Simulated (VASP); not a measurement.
# CsK2TlF6: relaxation of cell and atoms with PBEsol+D3(BJ)

The system is CsK2TlF6.

```xyz
10
Lattice="0.0000 4.9612 4.9612 4.9612 0.0000 4.9612 4.9612 4.9612 0.0000" Properties=species:S:1:pos:R:3 pbc="T T T"
K     7.4418    7.4418    7.4418
K     2.4806    2.4806    2.4806
Cs    4.9612    4.9612    4.9612
Tl    0.0000    0.0000    0.0000
F     2.1936    4.9612    4.9612
F     4.9612    4.9612    2.1936
F     7.7289    4.9612    4.9612
F     4.9612    2.1936    4.9612
F     4.9612    7.7289    4.9612
F     4.9612    4.9612    7.7289
```

- Program: VASP 6.6.1
- Task: relaxation of cell and atoms
- Functional: PBEsol
- Dispersion: D3(BJ)
- Potentials or basis: VASP PAW PBE potentials, release 64 (K_sv, Cs_sv, Tl_d, F)
- Cutoff: 600 eV
- k mesh: 3 × 3 × 3
- Occupations: gaussian, width 0.01 eV
- Spin: no spin polarisation
- Target pressure: 1 GPa
- Dipole correction: no
- Further INCAR settings: ALGO = Normal; EDIFF = 1e-06; IBRION = 2; EDIFFG = -0.01; NSW = 50; ISIF = 3

* Relaxed volume: 21.96 Å³/atom
* Relaxed cell: a = 6.772 Å, b = 6.772 Å, c = 6.772 Å, α = 60.00°, β = 60.00°, γ = 60.00°
* Space group after relaxing (to 0.1 Å): Fm-3m (No. 225)
* Energy change on relaxing (the run minimises the enthalpy): -11.7 meV/atom
* Ionic steps: 7
* Pressure after relaxing: 1.0 GPa
* Largest force after relaxing: 0.006 eV/Å
* Band gap on the k mesh: 3.54 eV (least direct gap 4.23 eV)
* Dispersion energy per atom: -0.115 eV

Forces in eV/Å, atoms in the order of the input:
```
K    0.000  0.000  0.000
K    0.000  0.000  0.000
Cs   0.000  0.000  0.000
Tl   0.000  0.000  0.000
F   -0.006  0.000  0.000
F    0.000  0.000 -0.006
F    0.006  0.000  0.000
F    0.000 -0.006  0.000
F    0.000  0.006  0.000
F    0.000  0.000  0.006
```

Step by step:
```
step  energy change (eV)  largest force (eV/Å)  pressure (GPa)  volume (Å³)
   1              0.0000                0.1676           -2.33       244.23
   2             -0.1001                0.4517            0.62       226.74
   3             -0.0961                0.4825            0.77       226.02
   4             -0.1209                0.2159            0.92       221.96
   5             -0.1124                0.0022            1.10       218.82
   6             -0.1138                0.0173            1.09       219.04
   7             -0.1174                0.0064            0.96       219.60
```

Final structure:
```xyz
10
Lattice="0.0000 4.7885 4.7885 4.7885 0.0000 4.7885 4.7885 4.7885 0.0000" Properties=species:S:1:pos:R:3 pbc="T T T"
K     7.1828    7.1828    7.1828
K     2.3943    2.3943    2.3943
Cs    4.7885    4.7885    4.7885
Tl    0.0000    0.0000    0.0000
F     2.1473    4.7885    4.7885
F     4.7885    4.7885    2.1473
F     7.4298    4.7885    4.7885
F     4.7885    2.1473    4.7885
F     4.7885    7.4298    4.7885
F     4.7885    4.7885    7.4298
```

Levels at points of the mesh, in eV from the valence-band top:
| k point | band 39 | band 40 | band 41 | band 42 | band 43 | band 44 |
| --- | --- | --- | --- | --- | --- | --- |
| (0.00, 0.00, 0.00) | -1.01 | -0.78 | -0.78 | 3.54 | 6.43 | 7.90 |

Run time: 4.9 min on 1 thread of Intel(R) Xeon(R) Platinum 8559C (Emerald Rapids), on a shared host, peak memory 0.5 GiB.

Caveat: the cell is relaxed towards a set pressure, so the run minimises the enthalpy, not the energy; the PAW data sets were made with another functional, which shifts forces and pressure a little; spin-orbit coupling is left out, which moves the levels of the heavy elements; an odd mesh through Γ misses points on the zone boundary, where band edges can lie.
